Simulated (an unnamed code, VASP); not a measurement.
**NaI: VASP beside the unnamed code**

Aim: how closely do two programs agree when they are given the same cell, functional and k mesh? The structure shown is the end of the unnamed-code relaxation below.

Calculated with the unnamed code; plane waves, with VASP 6.6.1 beside it; HSE06.

**1. Starting point**

It takes space group Fm-3m (No. 225, cubic). The conventional cell has a = 6.493 Å, b = 6.493 Å, c = 6.493 Å, α = 90.00°, β = 90.00°, γ = 90.00°. Nearest to Na lie 6 I at 3.25 Å. I has 6 Na at 3.25 Å nearest. Farther neighbours and most contacts between anions are not listed.

**2. The unnamed code: relaxation, HSE06**

The unnamed code runs on its default PAW (the set named soft_2) files.

This run makes the geometry at which the two programs are then compared.

Input file input.yaml:

```yaml
crystal:
  lattice:
    - [0.0, 3.2640976681, 3.2640976681]
    - [3.2640976681, 0.0, 3.2640976681]
    - [3.2640976681, 3.2640976681, 0.0]
  atoms:
    - { symbol: Na, position: [0.0, 0.0, 0.0] }
    - { symbol: I, position: [0.5, 0.5, 0.5] }
kpoints:
  mp_grid: { grid: [4, 4, 4] }
hamiltonian:
  xc: hse06
scf:
  occupations: { method: fixed }
output:
  forces: true
  stress: true
  eigenvalues: true
relax:
  adjacent_minimum: "off"
  f_tol: 0.001
  max_steps: 60
  cell: { stress_tol: 0.01 }
```

Launch:

```
> dft run input.yaml --threads 4 --pin off --max-ram 15360MiB --backend cpu --events-out ev --progress --plain --runs-dir out
```

Numbers of over 12 decimals in the logs are rounded to 6 here.

What it wrote:

```text
Engine: dft, aarch64-unknown-linux-gnu
Pseudopotentials: kind: paw
Pseudopotential: Na, paw, valence charge 9, recommended cutoff 420 eV (normal), Na.paw
Pseudopotential: I, paw, valence charge 17, recommended cutoff 420 eV (normal), I.paw
Functional definition: HSE06
  parameter a = 0.25
  parameter omega = 0.11/bohr
  exchange = pbe_x - a*pbe_x_sr(omega) + a*exact_x_sr(omega)
  correlation = pbe_c
davidson cushion auto → on  (no smearing: the cushion is to keep the highest requested band from converging to the state above it; pin scf.eigensolver.cushion to override)
Crystal: 2 atoms, lattice volume = 69.554 Å³
Basis set: ecut = 420 eV, 1363 PW (Γ), exchange–correlation on 64×64×64 points (8 copies of the dense FFT grid, shifted against one another)
Bands: 17, of which v1, the nominal top of the filled ones, is band 13 counted from 1 (12 counted from 0)
Symmetry: 48 space group operations
Space group: Fm-3m (ITA 225), of the structure as read, at distance tolerance 4.1e-5 Å
k-points: 8 of 64
Non-local potential: Na, projectors of the file, l = 0: 3, l = 1: 2, l = 2: 1
Non-local potential: I, projectors of the file, l = 0: 2, l = 1: 2, l = 2: 2, l = 3: 2
PAW form: soft (Blöchl's): semilocal exchange-correlation on the pseudo side does not see the compensation charge
PAW frozen core: Na, regenerated for the run's functional, and the local potential with it (the file was generated under x = pbe(κ = 0.804, μ = 0.219515), c = pbe(β = 0.066725))
PAW frozen core: I, regenerated for the run's functional, and the local potential with it (the file was generated under x = pbe(κ = 0.804, μ = 0.219515), c = pbe(β = 0.066725))
PAW one-centre angular grid: Na, 110 points (default); XC on 96 Gauss nodes
PAW one-centre angular grid: I, 590 points (default); XC on 96 Gauss nodes
Initial density: superposition of atomic densities (neutral atoms: chi_scale 0, normalization atom), corrected by the library's trained network
Initial wavefunctions: pseudopotential atomic-orbital guess
Functional: x = pbe(κ = 0.804, μ = 0.219515), c = pbe(β = 0.066725), warm-up for x = pbe(κ = 0.804, μ = 0.219515) + 0.25 (exact − pbe) at short range (hse, ω = 0.207870 Å⁻¹), c = pbe(β = 0.066725); HSE06 as pw.x's `hse` composes it (authors' and Libxc's form: `xc: wpbeh`)
SCF iter   1: F=—  HF=-9001.879525 eV  |F-HF|=—  |Δ(HF+E_count)|=         —  Δρ=4.01e-4  dr2=1.57e-4  ethr=1.77e-3  ⟨swp⟩=2.0  Hψ=924  notcnv=0
preconditioner: auto → none  [insulator: Δε(μ)=3.573 eV  Ē_g=10.494 eV  n_scr=14 (ndim 8)  ℏωp=12.6 eV  f_vac=0.081]
iter 2 solved again at ethr=1.07e-8 eV; its pass at ethr=6.03e-7 eV (dr2=2.78e-6 eV) is discarded
SCF iter   2: F=-9001.879586 eV  HF=-9001.879557 eV  |F-HF|=2.91e-5  |Δ(HF+E_count)|=   3.19e-5  Δρ=9.69e-5  dr2=2.76e-6  ethr=1.07e-8  ⟨swp⟩=3.5  Hψ=813  notcnv=0  defer=3
SCF 1 stopped early in 2 iterations: F = -9001.879586 eV  dr2 = 2.76e-6
  greatest PAW one-centre occupation: 0.999 electrons in one spin orbital (limit 2), on the Na atom at site 0 (counted from 0), in its partial waves of l = 0
Initial density: handed on by an earlier stage of this run
Initial wavefunctions: those handed on with the density
Functional: x = pbe(κ = 0.804, μ = 0.219515) + 0.25 (exact − pbe) at short range (hse, ω = 0.207870 Å⁻¹), c = pbe(β = 0.066725); HSE06 as pw.x's `hse` composes it (authors' and Libxc's form: `xc: wpbeh`)
Exchange kernel: α = 0.2500, screened, ω = 0.2079 Å⁻¹, Wigner–Seitz truncation, v(0) = 1040.6003 eV·Å³, q-mesh 4×4×4, nearest image of the exchange supercell L = 18.46 Å, pair-density grid 18×18×18, without the augmentation charges, whose exchange is taken in its separable form by FFT convolution over the k-point mesh (sized by the pseudopotential files, 27×27×27 at the most), smooth part of the exact exchange by density-matrix convolution
Frozen-core exchange: fock
SCF iter   1: F=—  HF=-9006.879700 eV  |F-HF|=—  |Δ(HF+E_count)|=         —  Δρ=3.60e-3  dr2=5.44e-3  ethr=1.06e-7  ⟨swp⟩=7.8  Hψ=714  notcnv=0
preconditioner: auto → none  [insulator: Δε(μ)=4.571 eV  Ē_g=11.840 eV  n_scr=14 (ndim 8)  ℏωp=12.6 eV  f_vac=0.081]
SCF iter   2: F=—  HF=-9006.876889 eV  |F-HF|=—  |Δ(HF+E_count)|=   2.81e-3  Δρ=8.03e-4  dr2=5.71e-4  ethr=1.06e-7  ⟨swp⟩=4.1  Hψ=489  notcnv=0
SCF iter   3: F=—  HF=-9006.879267 eV  |F-HF|=—  |Δ(HF+E_count)|=   2.38e-3  Δρ=4.82e-4  dr2=1.14e-4  ethr=1.06e-7  ⟨swp⟩=4.1  Hψ=506  notcnv=0
SCF iter   4: F=—  HF=-9006.879260 eV  |F-HF|=—  |Δ(HF+E_count)|=   6.92e-6  Δρ=1.32e-4  dr2=9.10e-6  ethr=1.06e-7  ⟨swp⟩=3.0  Hψ=393  notcnv=0
SCF iter   5: F=-9006.879280 eV  HF=-9006.879281 eV  |F-HF|=1.20e-6  |Δ(HF+E_count)|=   2.13e-5  Δρ=2.36e-5  dr2=3.34e-7  ethr=2.82e-8  ⟨swp⟩=4.0  Hψ=383  notcnv=0
SCF 2 stopped early in 5 iterations: F = -9006.879280 eV  dr2 = 3.34e-7
[...]
Frozen-core exchange: fock
SCF iter   1: F=—  HF=-9006.880100 eV  |F-HF|=—  |Δ(HF+E_count)|=         —  Δρ=2.32e-8  dr2=1.28e-13  ethr=1.00e-12  ⟨swp⟩=2.1  Hψ=306  notcnv=0
SCF iter   2: F=-9006.880100 eV  HF=-9006.880100 eV  |F-HF|=1.82e-12  |Δ(HF+E_count)|=    0.00e0  Δρ=1.01e-8  dr2=4.71e-14  ethr=1.00e-12  ⟨swp⟩=2.0  Hψ=304  notcnv=0
SCF 12 converged in 2 iterations: F = -9006.880100 eV  dr2 = 4.71e-14
[...]
SCF 13 stopped early in 5 iterations: F = -9006.880016 eV  dr2 = 7.19e-11
hybrid outer 1: dexx = +9.070e-7 eV, tail = 8.24e-9 eV
Exchange kernel: α = 0.2500, screened, ω = 0.2079 Å⁻¹, Wigner–Seitz truncation, v(0) = 1040.2860 eV·Å³, q-mesh 4×4×4, nearest image of the exchange supercell L = 18.37 Å, pair-density grid 18×18×18, without the augmentation charges, whose exchange is taken in its separable form by FFT convolution over the k-point mesh (sized by the pseudopotential files, 27×27×27 at the most), smooth part of the exact exchange by density-matrix convolution
Frozen-core exchange: fock
SCF iter   1: F=—  HF=-9006.880016 eV  |F-HF|=—  |Δ(HF+E_count)|=         —  Δρ=8.90e-7  dr2=4.69e-10  ethr=1.59e-10  ⟨swp⟩=9.4  Hψ=528  notcnv=0
preconditioner: auto → none  [insulator: Δε(μ)=4.648 eV  Ē_g=11.899 eV  n_scr=14 (ndim 8)  ℏωp=12.7 eV  f_vac=0.086]
SCF iter   2: F=—  HF=-9006.880016 eV  |F-HF|=—  |Δ(HF+E_count)|=  2.04e-10  Δρ=3.41e-7  dr2=1.93e-11  ethr=1.79e-12  ⟨swp⟩=3.1  Hψ=364  notcnv=0
SCF iter   3: F=—  HF=-9006.880016 eV  |F-HF|=—  |Δ(HF+E_count)|=  2.36e-11  Δρ=4.84e-8  dr2=9.64e-12  ethr=1.00e-12  ⟨swp⟩=2.0  Hψ=304  notcnv=0
SCF iter   4: F=—  HF=-9006.880016 eV  |F-HF|=—  |Δ(HF+E_count)|=  9.09e-11  Δρ=8.83e-8  dr2=7.48e-12  ethr=1.00e-12  ⟨swp⟩=9.0  Hψ=510  notcnv=0
SCF iter   5: F=-9006.880016 eV  HF=-9006.880016 eV  |F-HF|=0.00e0  |Δ(HF+E_count)|=  3.64e-12  Δρ=6.02e-9  dr2=1.44e-13  ethr=1.00e-12  ⟨swp⟩=2.0  Hψ=304  notcnv=0
SCF 14 converged in 5 iterations: F = -9006.880016 eV  dr2 = 1.44e-13
  Residual-converged pass: ⟨swp⟩=4.0  Hψ=389  notcnv=0  max |occ|·‖R‖ = 9.0e-9 eV (tolerance 1.0e-8 eV)  dr2=1.37e-13  dr2_onsite=1.75e-15  max |Δocc| = 0.0e0
hybrid outer 2: dexx = +9.700e-11 eV, tail = 4.13e-11 eV, Δε = 9.78e-5 eV (about 9.87e-6 eV left of the loop's levels)
Exchange kernel: α = 0.2500, screened, ω = 0.2079 Å⁻¹, Wigner–Seitz truncation, v(0) = 1040.2860 eV·Å³, q-mesh 4×4×4, nearest image of the exchange supercell L = 18.37 Å, pair-density grid 18×18×18, without the augmentation charges, whose exchange is taken in its separable form by FFT convolution over the k-point mesh (sized by the pseudopotential files, 27×27×27 at the most), smooth part of the exact exchange by density-matrix convolution
Frozen-core exchange: fock
SCF iter   1: F=—  HF=-9006.880016 eV  |F-HF|=—  |Δ(HF+E_count)|=         —  Δρ=1.61e-8  dr2=7.58e-14  ethr=1.00e-12  ⟨swp⟩=7.8  Hψ=453  notcnv=0
SCF iter   2: F=-9006.880016 eV  HF=-9006.880016 eV  |F-HF|=0.00e0  |Δ(HF+E_count)|=    0.00e0  Δρ=5.05e-9  dr2=8.89e-15  ethr=1.00e-12  ⟨swp⟩=2.0  Hψ=304  notcnv=0
SCF 15 converged in 2 iterations: F = -9006.880016 eV  dr2 = 8.89e-15
  Residual-converged pass: ⟨swp⟩=3.0  Hψ=328  notcnv=0  max |occ|·‖R‖ = 9.0e-9 eV (tolerance 1.0e-8 eV)  dr2=9.52e-15  dr2_onsite=1.59e-15  max |Δocc| = 0.0e0
hybrid outer 3: dexx = -5.684e-14 eV, tail = 2.20e-14 eV, Δε = 2.36e-6 eV (about 1.52e-6 eV left of the loop's levels), ΔF = 7.15e-29 eV/Å (tail inf)
relax step   4: F+E_penalty+E_count = -9006.88001580 eV  Δ(F+E_penalty+E_count) = +8.408e-5 eV  max|allowed force component| = 4.595e-29 eV/Å  Δτ_max = 0.0000 Å  P = +0.005 GPa  Ω = 68.449 Å³  stress off target by 4.75e-3 GPa  SCF on the basis re-selected at this cell (its energy is not comparable with the rows above)  (12 SCF iters)
basis re-selected at this cell: Δ(F+E_penalty+E_count) = +8.408e-5 eV, ΔP = +0.001 GPa vs the last step (what re-selecting the basis moved, of the pressure what is left beyond the Pulay correction that the steps carried, after the strain that the cell walked since its last selection, with what the two solves' SCF thresholds leave and, on support functions, any second-order correction that the steps lacked; it is no m [...]
hybrid SCF converged: 3 outer / 12 inner (+0 warm-up), last move |dexx| = 5.68e-14 eV, tail = 2.20e-14 eV
Stability not checked: this state was not tested for a lower state beside it, because the functional holds exact exchange (a hybrid, or Hartree-Fock), whose exchange loop this test does not read (fock_operator; see scf.lower_state_search)
Free energy (F): -9006.880016 eV
Frozen-core exchange: fock
Harris-Foulkes:  -9006.880016 eV  (|F-HF|=0.00e0)
Internal energy: -9006.880016 eV  (E = F + TS)
E sigma→0 (E₀):  -9006.880016 eV
Fermi energy:    2.248908 eV
--- Per-component energies (eV) ---
  E_band       = -681.801554
  E_kinetic    = 310.014754
  E_local      = -3363.707248  (includes V_loc(G=0)·N_el)
  E_nonlocal   = 24.773483
  E_hartree    = 1525.564917
  E_xc         = -134.968604
  E_vxc        = -143.428164  (∫ρ·V_xc dr)
  E_exx        = -93.230602  (= α·E_x^exact, valence–valence)
  E_paw        = -5024.262020  (= ΣΔE_a)
  E_vpaw       = -374.122972  (= ΣTr[D̂ρ^β])
  E_aug_tail   = -0.000039  (compensation charges beyond the density's cutoff)
  E_ewald      = -2250.673225
  E_core_change = -0.391433  (= ΣΔE_core)
  E_smearing   = -0.000000  (= −TS)
  E_closure    = -0.000000  (closes the sum)
  Σ components = -9006.880016   (vs F -9006.880016, Δ=1.82e-12)
--- Forces (eV/Å), atoms counted from 1 ---
  atom   1  Na     0.00000000    -0.00000000     0.00000000
  atom   2  I      0.00000000    -0.00000000     0.00000000
  max |Σ_I F_I| component: 9.32e-29 eV/Å
--- Stress (GPa, compression-positive) ---
        0.004747       0.000000      -0.000000
       -0.000000       0.004747      -0.000000
       -0.000000      -0.000000       0.004747
  P = ⅓ Tr σ = 0.0047 GPa (0.047 kbar)
--- Band table (eV; the first three rows and the last of 8) ---
  k-point 0: bands = [... 9 lower, -9.6719, 2.2489, 2.2489, 2.2489, 6.8972, 11.2671, 11.2671, 11.2671]
  k-point 1: bands = [... 9 lower, -9.5051, 0.9185, 2.0940, 2.0940, 8.1829, 10.8206, 11.3232, 11.3232]
  k-point 2: bands = [... 9 lower, -9.3239, -0.0445, 1.9510, 1.9510, 8.3178, 10.7836, 10.7836, 12.2068]
  k-point 7: bands = [... 9 lower, -9.2267, 0.7651, 0.7651, 1.2858, 9.1407, 10.7697, 10.7697, 11.2877]
--- Relaxed structure (3 steps of the walk, 3 accepted, 1 SCFs on fresh bases) ---
  F+E_penalty+E_count = -9006.88001580 eV   max|allowed force component| = 4.595e-29 eV/Å   (the final SCF, on the basis selected at the relaxed cell)
  cell:  # Å, volume = 68.4486 Å³
    - [0, 3.246720, 3.246720]
    - [3.246720, 0, 3.246720]
    - [3.246720, 3.246720, 0]
  atoms:
    - { symbol: Na, position: [0, 0, 0] }
    - { symbol: I, position: [0.500000, 0.500000, 0.500000] }
```

The job ended after 20 s (4 threads of Arm Neoverse V1, shared host; peak memory 0.81 GiB).

(Continued in part 2 of 2.)

[Lines on the potential files, build, host, timing and source positions are cut from VASP's logs without a mark.]

[Logs are printed without paths, hosts, clocks, repeated set-up lines and the standing remarks that a program may print on its own settings, such as how far it seeks lower states.]

[Hosts, paths, dates, database ids (printed as entryN), source tags and the programs' standing remarks are cut or masked in the printed files.]

[VASP runs that did not converge can be left out without a line of their own.]
